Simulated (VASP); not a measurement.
TaS2, 24 atoms in the cell. The cell holds a slab with vacuum, 24 atoms: a = 6.679 Å, b = 23.485 Å, c = 16.309 Å, α = 90.00°, β = 90.00°, γ = 90.00°. 

| Quantity | Value |
| --- | --- |
| Program | VASP 6.6.1 |
| Task | single point |
| Functional | PBE |
| Dispersion | D3(BJ) |
| Potentials or basis | VASP PAW PBE potentials, release 64 (Ta_pv, S) |
| Cutoff | 520 eV |
| k mesh | 1 × 1 × 1 |
| Occupations | fermi-dirac, width 0.05 eV |
| Spin | no spin polarisation |
| Dipole correction | no |
| Further INCAR settings | LREAL = Auto; ALGO = Normal; EDIFF = 1e-06; NBANDS = 110 |

Potentials or basis: VASP PAW PBE potentials, release 64 (Ta_pv, S).

The run is started by

```sh
$ cat potpaw_PBE.64/Ta_pv/POTCAR potpaw_PBE.64/S/POTCAR > POTCAR
$ mpirun -np 1 vasp_gam > vasp.out
```

Hardware: 1 thread of Intel(R) Xeon(R) Platinum 8488C (Sapphire Rapids) (shared host).

Question: How long does it take, and how much memory?

Answer: Wall time 13 min on 1 thread of Intel(R) Xeon(R) Platinum 8488C (Sapphire Rapids), on a shared host, peak memory 1.6 GiB. Counts: scf iterations 36, k points 1.
